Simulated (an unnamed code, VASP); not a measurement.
**Cross-check of Ga2O3 (amorphous Ga2O3) between VASP and the unnamed code**

One calculation is typed for both programs; each brings its own data sets. How far apart do they land? The cell is taken from a series of runs on this material, whose earlier steps may have relaxed, scaled, displaced or heated it; both programs get it as it stands.

Main program and level: unnamed code; plane waves, with VASP 6.6.1 beside it; PBE.

**1. Starting point**

The cell holds 95 atoms: 38 Ga and 57 O. Cell: a = 10.839 Å, b = 10.839 Å, c = 10.839 Å, α = 90.0°, β = 90.0°, γ = 90.0°. As first built, before any earlier steps moved the atoms or strained the cell (in the runner's words): 95 atoms (38 Fe, 57 O) placed at random at 3.99 g/cm^3, melted at 5000 K for 10 ps at fixed volume with the Morse and Coulomb pair potential with partial charges (Pedone, Malavasi, Menziani, Cormack and Segre, J. Phys. Chem. B 110, 11780 (2006)). Quenched from 5000 K to 300 K at 50 K/ps and fixed volume, held 5 ps, then minimised at fixed cell. Then Fe was replaced by Ga and the cell scaled by 1.003 (the potential has no terms for the new elements, so the cell is a start for a DFT relaxation). The cell carries charge +1.

**2. The unnamed code: single point, PBE**

The unnamed code runs on its default PAW (the set named soft_2) files.

A single point takes one fixed geometry, so differences don't come from the geometry; what else differs is listed under the comparison.

Input file input.yaml:

```yaml
crystal:
  lattice:
    - [10.83912, 0.0, 0.0]
    - [0.0, 10.83912, 0.0]
    - [0.0, 0.0, 10.83912]
  atoms:
    - { symbol: Ga, position: [0.99566, 0.94872, 0.66056] }
    - { symbol: Ga, position: [0.6419, 0.24233, 0.391] }
    - { symbol: Ga, position: [0.14567, 0.1591, 0.20398] }
    - { symbol: Ga, position: [0.59204, 0.71998, 0.59913] }
    - { symbol: Ga, position: [0.17273, 0.92752, 0.41697] }
    - { symbol: Ga, position: [0.78633, 0.18698, 0.86872] }
    - { symbol: Ga, position: [0.38091, 0.00061, 0.64467] }
    - { symbol: Ga, position: [0.70665, 0.9919, 0.03922] }
    - { symbol: Ga, position: [0.10854, 0.63646, 0.41034] }
    - { symbol: Ga, position: [0.85837, 0.2286, 0.59911] }
    - { symbol: Ga, position: [0.09542, 0.66385, 0.95265] }
    - { symbol: Ga, position: [0.85517, 0.30671, 0.15955] }
    - { symbol: Ga, position: [0.09432, 0.52306, 0.67107] }
    - { symbol: Ga, position: [0.86012, 0.71355, 0.48054] }
    - { symbol: Ga, position: [0.3913, 0.79628, 0.40257] }
    - { symbol: Ga, position: [0.16575, 0.09257, 0.89255] }
    - { symbol: Ga, position: [0.27962, 0.29656, 0.71394] }
    - { symbol: Ga, position: [0.69119, 0.47625, 0.64822] }
    - { symbol: Ga, position: [0.19132, 0.906, 0.12449] }
    - { symbol: Ga, position: [0.10633, 0.4522, 0.18289] }
    - { symbol: Ga, position: [0.91445, 0.83562, 0.25024] }
    - { symbol: Ga, position: [0.90456, 0.42505, 0.85611] }
    - { symbol: Ga, position: [0.47301, 0.95427, 0.1435] }
    - { symbol: Ga, position: [0.65377, 0.93763, 0.36066] }
    - { symbol: Ga, position: [0.4936, 0.38945, 0.86311] }
    - { symbol: Ga, position: [0.92133, 0.10733, 0.3839] }
    - { symbol: Ga, position: [0.39667, 0.53939, 0.59243] }
    - { symbol: Ga, position: [0.47921, 0.09411, 0.91127] }
    - { symbol: Ga, position: [0.82555, 0.71562, 0.76666] }
    - { symbol: Ga, position: [0.2321, 0.77022, 0.68992] }
[... 59 atom lines left out ...]
    - { symbol: O, position: [0.71179, 0.33103, 0.54175] }
    - { symbol: O, position: [0.1179, 0.05092, 0.05221] }
    - { symbol: O, position: [0.87865, 0.82139, 0.63137] }
    - { symbol: O, position: [0.9406, 0.74719, 0.88902] }
    - { symbol: O, position: [0.84852, 0.89585, 0.10574] }
    - { symbol: O, position: [0.18925, 0.2583, 0.86581] }
total_charge: 1
kpoints:
  mp_grid: { grid: [1, 1, 1] }
hamiltonian:
  xc: pbe
scf:
  occupations: { method: fermi_dirac, width: 0.01 }
  lower_state_search: "off"
output:
  forces: true
  stress: true
  populations: true
  dos:
    method: { smearing: { sigma: 0.1 } }
    de: 0.1
    projected: { site_lists: { Ga: [Ga], O: [O] } }
  eigenvalues: true
  write_density: true
  write_potential: true
  volumetric_format: npy
magnetization:
  spin_polarized: true
  initial_magnetization: 1
```

Run with:

```sh
$ dft run input.yaml --threads 4 --pin off --max-ram 8192MiB --backend cpu --events-out ev --progress --plain --runs-dir out
```

Numbers of over 12 decimals in the logs are rounded to 6 here.

Output:

```text
Engine: dft, x86_64-unknown-linux-gnu
Pseudopotentials: kind: paw
Pseudopotential: Ga, paw, valence charge 13, recommended cutoff 420 eV (normal), Ga.paw
Pseudopotential: O, paw, valence charge 6, recommended cutoff 420 eV (normal), O.paw
Functional definition: PBE
  parameter kappa = 0.804
  parameter beta = 0.066725
  exchange = pbe_x(kappa = kappa, mu = beta*pi^2/3)
  correlation = pbe_c(beta = beta)
Crystal: 95 atoms, lattice volume = 1273.451 Å³
Basis set: ecut = 420 eV, 24885 PW (Γ), exchange–correlation on 150×150×150 points (8 copies of the dense FFT grid, shifted against one another)
Bands: 513, of which v1, the nominal top of the filled ones, is band 418 counted from 1 (417 counted from 0)
Symmetry: 1 space group operations
Space group: P1 (ITA 1), of the structure as read, at distance tolerance 1.1e-4 Å
Magnetic group: BNS 1.1 (UNI 1), of the structure as read, at distance tolerance 1.1e-4 Å
k-points: 1
Non-local potential: Ga, projectors of the file, l = 0: 2, l = 1: 2, l = 2: 3, l = 3: 1
Non-local potential: O, projectors of the file, l = 0: 2, l = 1: 2, l = 2: 1
PAW form: soft (Blöchl's): semilocal exchange-correlation on the pseudo side does not see the compensation charge
PAW one-centre angular grid: Ga, 590 points (default); XC on 64 Gauss nodes
PAW one-centre angular grid: O, 110 points (default); XC on 64 Gauss nodes
Initial density: superposition of atomic densities (chi_scale 0.1, normalization cell, long waves kept (reshape's long-wave potential 0.21 eV rms))
Starting moments: Σ|m| = 1 μB on 95 of 95 sites
Initial wavefunctions: pseudopotential atomic-orbital guess
Functional: x = pbe(κ = 0.804, μ = 0.219515), c = pbe(β = 0.066725)
SCF iter   1: F=—  HF=-176147.655215 eV  |F-HF|=—  |Δ(HF+E_count)|=         —  Δρ=5.31e-2 (↑4.98e-2 ↓5.31e-2)  dr2=7.62e1  dr2_m=8.44e-1  M=1.000 μB ∫|m|=1.085 μB  β_m=1.00  ethr=3.10e-3  ⟨swp⟩=6.0  Hψ=3426  notcnv=0  defer=158
preconditioner: auto → Resta (q_TF=auto, 2.543 Å⁻¹)  ε∞=3.8  [insulator: Δε(μ)=0.358 eV  Ē_g=17.982 eV  σ=0.010 eV  W_gap=1.00  n_scr=364 (ndim 8)  ℏωp=30.1 eV  f_vac=0.125  D(μ)=0.00/eV (n_scr^D=0)  ε∞_Penn≈3.8]
spin=Collinear: Resta preconditioning applied to the charge; magnetization (m = ρ↑ − ρ↓) channel mixes plain (no charge-response kernel on spin).
SCF iter   2: F=—  HF=-176131.607473 eV  |F-HF|=—  |Δ(HF+E_count)|=         —  Δρ=3.51e-2 (↑3.23e-2 ↓3.51e-2)  dr2=3.26e1  dr2_m=6.44e-1  M=0.192 μB ∫|m|=0.397 μB  β_m=0.30  ethr=3.10e-3  ⟨swp⟩=2.5  Hψ=2024  notcnv=0  defer=178
Mixer restart at iter 2: flushing history
preconditioner: auto → Kerker (q_TF=auto, 2.543 Å⁻¹)  [metal: Δε(μ)=0.008 eV  Ē_g=17.519 eV  σ=0.010 eV  W_gap=0.19  n_scr=364 (ndim 8)  ℏωp=30.1 eV  f_vac=0.131  D(μ)=48.28/eV (n_scr^D=388)]
spin=Collinear: Kerker preconditioning applied to the charge; magnetization (m = ρ↑ − ρ↓) channel mixes plain (no charge-response kernel on spin).
SCF iter   3: F=—  HF=-176127.039839 eV  |F-HF|=—  |Δ(HF+E_count)|=    4.57e0  Δρ=2.44e-2 (↑2.32e-2 ↓2.44e-2)  dr2=1.97e1  dr2_m=8.51e-2  M=1.000 μB ∫|m|=1.096 μB  β_m=0.30  ethr=3.10e-3  ⟨swp⟩=2.0  Hψ=861  notcnv=0  defer=178
SCF iter   4: F=—  HF=-176124.410777 eV  |F-HF|=—  |Δ(HF+E_count)|=    2.63e0  Δρ=1.97e-2 (↑1.70e-2 ↓1.97e-2)  dr2=1.24e1  dr2_m=3.25e-1  M=0.453 μB ∫|m|=0.596 μB  β_m=0.30  ethr=2.36e-3  ⟨swp⟩=2.0  Hψ=861  notcnv=0  defer=178
SCF iter   5: F=—  HF=-176121.375465 eV  |F-HF|=—  |Δ(HF+E_count)|=    3.04e0  Δρ=1.49e-2 (↑6.85e-3 ↓1.49e-2)  dr2=6.85e0  dr2_m=4.22e-1  M=0.694 μB ∫|m|=0.849 μB  β_m=0.30  ethr=1.48e-3  ⟨swp⟩=2.0  Hψ=1751  notcnv=0  defer=178
SCF iter   6: F=—  HF=-176121.004448 eV  |F-HF|=—  |Δ(HF+E_count)|=   3.71e-1  Δρ=9.39e-3 (↑4.67e-3 ↓9.39e-3)  dr2=3.80e0  dr2_m=1.69e-1  M=1.000 μB ∫|m|=1.096 μB  β_m=0.30  ethr=8.20e-4  ⟨swp⟩=2.0  Hψ=1034  notcnv=0  defer=178
SCF iter   7: F=—  HF=-176121.217221 eV  |F-HF|=—  |Δ(HF+E_count)|=   2.13e-1  Δρ=1.35e-2 (↑3.21e-3 ↓1.35e-2)  dr2=4.14e0  dr2_m=4.43e-1  M=0.996 μB ∫|m|=1.146 μB  β_m=0.30  ethr=4.55e-4  ⟨swp⟩=2.0  Hψ=1127  notcnv=0  defer=178
SCF iter   8: F=—  HF=-176121.186438 eV  |F-HF|=—  |Δ(HF+E_count)|=   3.08e-2  Δρ=9.48e-3 (↑3.04e-3 ↓9.48e-3)  dr2=2.55e0  dr2_m=1.68e-1  M=0.658 μB ∫|m|=0.815 μB  β_m=0.30  ethr=4.55e-4  ⟨swp⟩=2.0  Hψ=938  notcnv=0  defer=178
SCF iter   9: F=—  HF=-176121.098896 eV  |F-HF|=—  |Δ(HF+E_count)|=   8.75e-2  Δρ=6.99e-3 (↑2.49e-3 ↓6.99e-3)  dr2=1.70e0  dr2_m=8.83e-2  M=0.974 μB ∫|m|=1.079 μB  β_m=0.30  ethr=3.06e-4  ⟨swp⟩=2.0  Hψ=878  notcnv=0  defer=178
SCF iter  10: F=—  HF=-176121.179852 eV  |F-HF|=—  |Δ(HF+E_count)|=   8.10e-2  Δρ=1.24e-2 (↑2.14e-3 ↓1.24e-2)  dr2=3.78e0  dr2_m=3.81e-1  M=1.000 μB ∫|m|=1.148 μB  β_m=0.30  ethr=2.03e-4  ⟨swp⟩=2.0  Hψ=1586  notcnv=0  defer=178
[...]
k-point 0 ↓: bands = [... 414 lower, 4.8785, 4.9069, 4.9506, 4.9764, 6.7309, 8.6881, 8.9035, 8.9363, ... 91 higher]
--- Löwdin populations: 95 sites ---
  site symbol       q [e]    m [muB]
     0     Ga     11.9484    -0.0006
     1     Ga     11.9396    -0.0038
     2     Ga     11.9463    -0.0013
     3     Ga     11.9500    -0.0003
     4     Ga     11.9484    -0.0020
     5     Ga     11.9633    -0.0027
     6     Ga     11.9555    -0.0046
     7     Ga     11.9445    -0.0018
     8     Ga     11.9395    -0.0010
     9     Ga     11.9614    -0.0022
    10     Ga     11.9336    -0.0008
    11     Ga     11.9177    -0.0095
    12     Ga     11.9620    -0.0004
    13     Ga     11.9160    -0.0008
    14     Ga     11.9141    -0.0004
    15     Ga     11.9344    -0.0002
    16     Ga     11.9809    -0.0036
    17     Ga     11.9468    -0.0005
    18     Ga     11.9629    -0.0009
    19     Ga     11.9275    -0.0074
    20     Ga     11.9312    -0.0012
    21     Ga     11.9087    -0.0030
    22     Ga     11.9410    -0.0023
    23     Ga     11.9321    -0.0021
[...]
87      O      6.6367     0.0006
    88      O      6.6505     0.0009
    89      O      6.6307     0.0151
    90      O      6.6526     0.0006
    91      O      6.6514     0.0036
    92      O      6.6550     0.0010
    93      O      6.6392     0.0014
    94      O      6.6434     0.0016
  spilling = 0.003355 (of n_electrons = 835.000000)
```

Wall time 72 s (4 threads of Intel Xeon Platinum 8488C (Sapphire Rapids), shared host); peak memory 3.4 GiB.

**3. VASP: single point, PBE**

The same cell, functional, mesh and smearing now go to VASP, with its own data sets.

Lines of VASP's logs that name or quote its potential files are left out.

Input file INCAR:

```
SYSTEM = Ga2O3
PREC = Accurate
ENCUT = 600
EDIFF = 1E-06
NELM = 200
ISMEAR = -1
SIGMA = 0.01
LREAL = Auto
ALGO = Normal
GGA = PE
NELECT = 835
NBANDS = 488
ISPIN = 2
MAGMOM = 0 0 -0 0 -0 0 0 -0 0 0 -0 0 -0 -0 0 0 -0 0 0 0 0 -0 0 -0 0 -0 0 0 0 0 -0 -0 0 -0 -0 -0 -0 -0 0.02 0.01 0.01 0.01 0.02 0.01 0.02 0 0.01 0.03 0.01 0.01 0 0.01 0.01 0 0.02 0 0.02 0 0.02 0 0.05 0.01 0.23 0 0 0 0 0 0.04 0.04 0 0 -0 0 0.01 0 0.12 0.03 0 0 0.03 0 0 0 0 0.03 0.01 0 0 0.01 0 0 0 0 0
LORBIT = 11
LWAVE = .FALSE.
LCHARG = .FALSE.
ISIF = 2
LASPH = .TRUE.
GGA_COMPAT = .FALSE.
NCORE = 2
```

Input file POSCAR:

```
Ga2O3
1.0
   10.8391200000      0.0000000000      0.0000000000
    0.0000000000     10.8391200000      0.0000000000
    0.0000000000      0.0000000000     10.8391200000
Ga O
38 57
Direct
    0.9956600000      0.9487200000      0.6605600000
    0.6419000000      0.2423300000      0.3910000000
    0.1456700000      0.1591000000      0.2039800000
    0.5920400000      0.7199800000      0.5991300000
    0.1727300000      0.9275200000      0.4169700000
    0.7863300000      0.1869800000      0.8687200000
    0.3809100000      0.0006100000      0.6446700000
    0.7066500000      0.9919000000      0.0392200000
    0.1085400000      0.6364600000      0.4103400000
    0.8583700000      0.2286000000      0.5991100000
    0.0954200000      0.6638500000      0.9526500000
    0.8551700000      0.3067100000      0.1595500000
    0.0943200000      0.5230600000      0.6710700000
    0.8601200000      0.7135500000      0.4805400000
    0.3913000000      0.7962800000      0.4025700000
    0.1657500000      0.0925700000      0.8925500000
    0.2796200000      0.2965600000      0.7139400000
    0.6911900000      0.4762500000      0.6482200000
    0.1913200000      0.9060000000      0.1244900000
    0.1063300000      0.4522000000      0.1828900000
    0.9144500000      0.8356200000      0.2502400000
    0.9045600000      0.4250500000      0.8561100000
    0.4730100000      0.9542700000      0.1435000000
    0.6537700000      0.9376300000      0.3606600000
    0.4936000000      0.3894500000      0.8631100000
    0.9213300000      0.1073300000      0.3839000000
    0.3966700000      0.5393900000      0.5924300000
    0.4792100000      0.0941100000      0.9112700000
    0.8255500000      0.7156200000      0.7666600000
    0.2321000000      0.7702200000      0.6899200000
[... 59 atom lines left out ...]
    0.7117900000      0.3310300000      0.5417500000
    0.1179000000      0.0509200000      0.0522100000
    0.8786500000      0.8213900000      0.6313700000
    0.9406000000      0.7471900000      0.8890200000
    0.8485200000      0.8958500000      0.1057400000
    0.1892500000      0.2583000000      0.8658100000
```

Input file KPOINTS:

```
Automatic mesh
0
Gamma
1 1 1
0 0 0
```

The projector-augmented-wave data sets are Ga_d and O (PBE family, release 64).

Run with:

```sh
$ mpirun -np 8 vasp_gam
```

Output:

```text
[banner, memory and clock lines left out]
running    8 mpi-ranks, on    1 nodes
[...]
LDA part: xc-table for (Slater+PW92), standard interpolation
 POSCAR, INCAR and KPOINTS ok, starting setup
[...]
entering main loop
       N       E                     dE             d eps       ncg     rms          rms(c)
DAV:   1     0.251550450171E+05    0.25155E+05   -0.32840E+05  1976   0.369E+03
DAV:   2     0.611864550047E+04   -0.19036E+05   -0.18130E+05  1952   0.111E+03
DAV:   3     0.324464830319E+03   -0.57942E+04   -0.54477E+04  2512   0.407E+02
DAV:   4    -0.557907687905E+03   -0.88237E+03   -0.86030E+03  2296   0.163E+02
DAV:   5    -0.643738503461E+03   -0.85831E+02   -0.85152E+02  2976   0.526E+01BRMIX: very serious problems
 the old and the new charge density differ
 old charge density:   836.00000 new  835.00000
    0.549E+01
DAV:   6    -0.551865171289E+03    0.91873E+02   -0.38665E+02  3488   0.657E+01    0.187E+01
DAV:   7    -0.554207449859E+03   -0.23423E+01   -0.49897E+01  2272   0.157E+01    0.131E+01
DAV:   8    -0.553743977280E+03    0.46347E+00   -0.10143E+01  2680   0.145E+01    0.973E+00
DAV:   9    -0.553833699289E+03   -0.89722E-01   -0.30907E+00  2416   0.581E+00    0.775E+00
[...]
DAV:  27    -0.553565249683E+03    0.40762E-05   -0.20768E-05  2032   0.117E-02    0.948E-03
DAV:  28    -0.553565251286E+03   -0.16025E-05   -0.21179E-06  1464   0.114E-02    0.752E-03
DAV:  29    -0.553565251636E+03   -0.35022E-06   -0.11577E-06  1208   0.460E-03
   1 F= -.55356525E+03 E0= -.55355991E+03  d E =-.106902E-01  mag=    -0.9997
```

OUTCAR, selected parts (step 3):

```text
  Total       -4.8833572    -20.3936415    -33.0382160     -0.5113623      7.4715221    -17.5790674
  in kB       -6.1439405    -25.6580289    -41.5666570     -0.6433647      9.4002108    -22.1169045
  external PRESSURE =     -24.4562088 kB  Pullay stress =       0.0000000 kB

 POSITION                                       TOTAL-FORCE (eV/Angst)
 -----------------------------------------------------------------------------------
     10.79208     10.28329      7.15989         0.002516      0.009902     -0.017378
      6.95763      2.62664      4.23810         0.021103      0.002375     -0.005240
      1.57893      1.72450      2.21096         0.011419      0.009252      0.005394
      6.41719      7.80395      6.49404        -0.028885      0.029384      0.012351
      1.87224     10.05350      4.51959        -0.035653      0.050332      0.004925
[...]
3.59989      4.85040      8.92916        -0.042999      0.051092     -0.043886
      6.59723      9.62048      5.76793        -0.016838      0.008714     -0.016609
      4.77778      2.52595      8.65048        -0.025184     -0.025885     -0.007638
      8.45365      8.91734      3.90273        -0.031230      0.000121      0.009118
      2.59770      6.63267      6.74074        -0.003312      0.000146     -0.022238
      7.89446      6.73803      5.88467         0.014835     -0.029133     -0.008206
      7.71518      3.58807      5.87209        -0.011242      0.001629      0.004463
      1.27793      0.55193      0.56591        -0.038678      0.008299     -0.020013
[...]
-----------------------------------------------------------------------------------
    total drift:                                0.017679      0.002109     -0.005851

  FREE ENERGIE OF THE ION-ELECTRON SYSTEM (eV)
  ---------------------------------------------------
  free  energy   TOTEN  =      -553.5652516362 eV

  energy  without entropy=     -553.5545613943  energy(sigma->0) =     -553.55990652

 magnetization (x)
# of ion       s       p       d       tot
------------------------------------------
    1       -0.000   0.000  -0.000  -0.000
    2        0.002   0.001  -0.004  -0.001
    3        0.000   0.000  -0.000   0.001
    4        0.000   0.000  -0.000   0.000
    5        0.001   0.001  -0.000   0.001
    6        0.002   0.000  -0.004  -0.002
    7        0.001   0.001  -0.001   0.001
    8        0.001   0.001  -0.000   0.001
    9        0.000   0.000  -0.000   0.000
   10        0.001   0.000  -0.001   0.000
   11        0.000   0.000  -0.000   0.000
   12        0.003   0.004  -0.004   0.002
   13        0.000   0.000  -0.000   0.000
[...]
--------------------------------------------------
tot          0.013  -0.822  -0.030  -0.838

[... 3 further parts left out ...]
[key lines of the parts left out:]
E-fermi :   1.5909
```

The run ends at a pressure of -2.45 GPa, with forces up to 0.080 eV/Å.

**4. Differences**

Known differences besides the potentials themselves: VASP starts from the moments at which the unnamed code ended; the cutoff is 420 eV in the unnamed code and 600 eV in VASP (PREC = Accurate, projectors in real space); site moments are counted in spheres of each program's own size. Total energies have different zeros and are not compared.

Both answers:

| quantity | unnamed code | VASP | difference |
| --- | --- | --- | --- |
| total moment (μB) | -1.00 | -1.00 | 0.00 |
| moment on O63 (μB) | -0.23 | -0.23 | 0.00 |
| moment on O77 (μB) | -0.12 | -0.12 | 0.00 |

Forces on 7 of the 95 atoms, those with the largest forces and the largest differences (eV/Å; atoms numbered as in POSCAR):

| atom | unnamed code x, y, z | VASP x, y, z |
| --- | --- | --- |
| Ga19 | 0.019, -0.021, 0.007 | 0.029, -0.056, 0.017 |
| Ga25 | 0.003, -0.007, -0.007 | 0.043, 0.048, 0.007 |
| Ga31 | 0.011, -0.002, 0.004 | 0.052, -0.040, 0.016 |
| O45 | -0.018, 0.015, -0.002 | -0.068, 0.020, 0.009 |
| O55 | -0.008, -0.007, -0.011 | 0.001, -0.058, -0.045 |
| O74 | 0.021, 0.018, 0.016 | 0.075, -0.010, -0.008 |
| O84 | -0.017, -0.008, -0.006 | -0.043, 0.051, -0.044 |

The forces differ by 19 meV/Å r.m.s., which is 85.7 % of the r.m.s. force of 0.022 eV/Å (both taken over all components). Without spin-orbit coupling the overall direction of the spins is arbitrary; the signs of the unnamed code's moments are turned here to match VASP's. The cell carries a charge of +1 e against a uniform background, so its pressure also hangs on how the neutralising background is counted, and in a defect's cell a gap may be the spacing between its levels.

**5. Outcome**

* r.m.s. force difference (single point, PBE): 19 meV/Å

In words: The r.m.s. force difference is 19 meV/Å (single point, PBE), beyond the 12 meV/Å picked in this series as the mark of a large difference. What causes the difference of the single point, PBE pair stays open here. How closely two codes agree says nothing of how well the functional describes the real material.

[Lines on the potential files, build, host, timing and source positions are cut from VASP's logs without a mark.]

[Logs are printed without paths, hosts, clocks, repeated set-up lines and the standing remarks that a program may print on its own settings, such as how far it seeks lower states.]

[Hosts, paths, dates, database ids (printed as entryN), source tags and the programs' standing remarks are cut or masked in the printed files.]

[VASP runs that did not converge can be left out without a line of their own.]
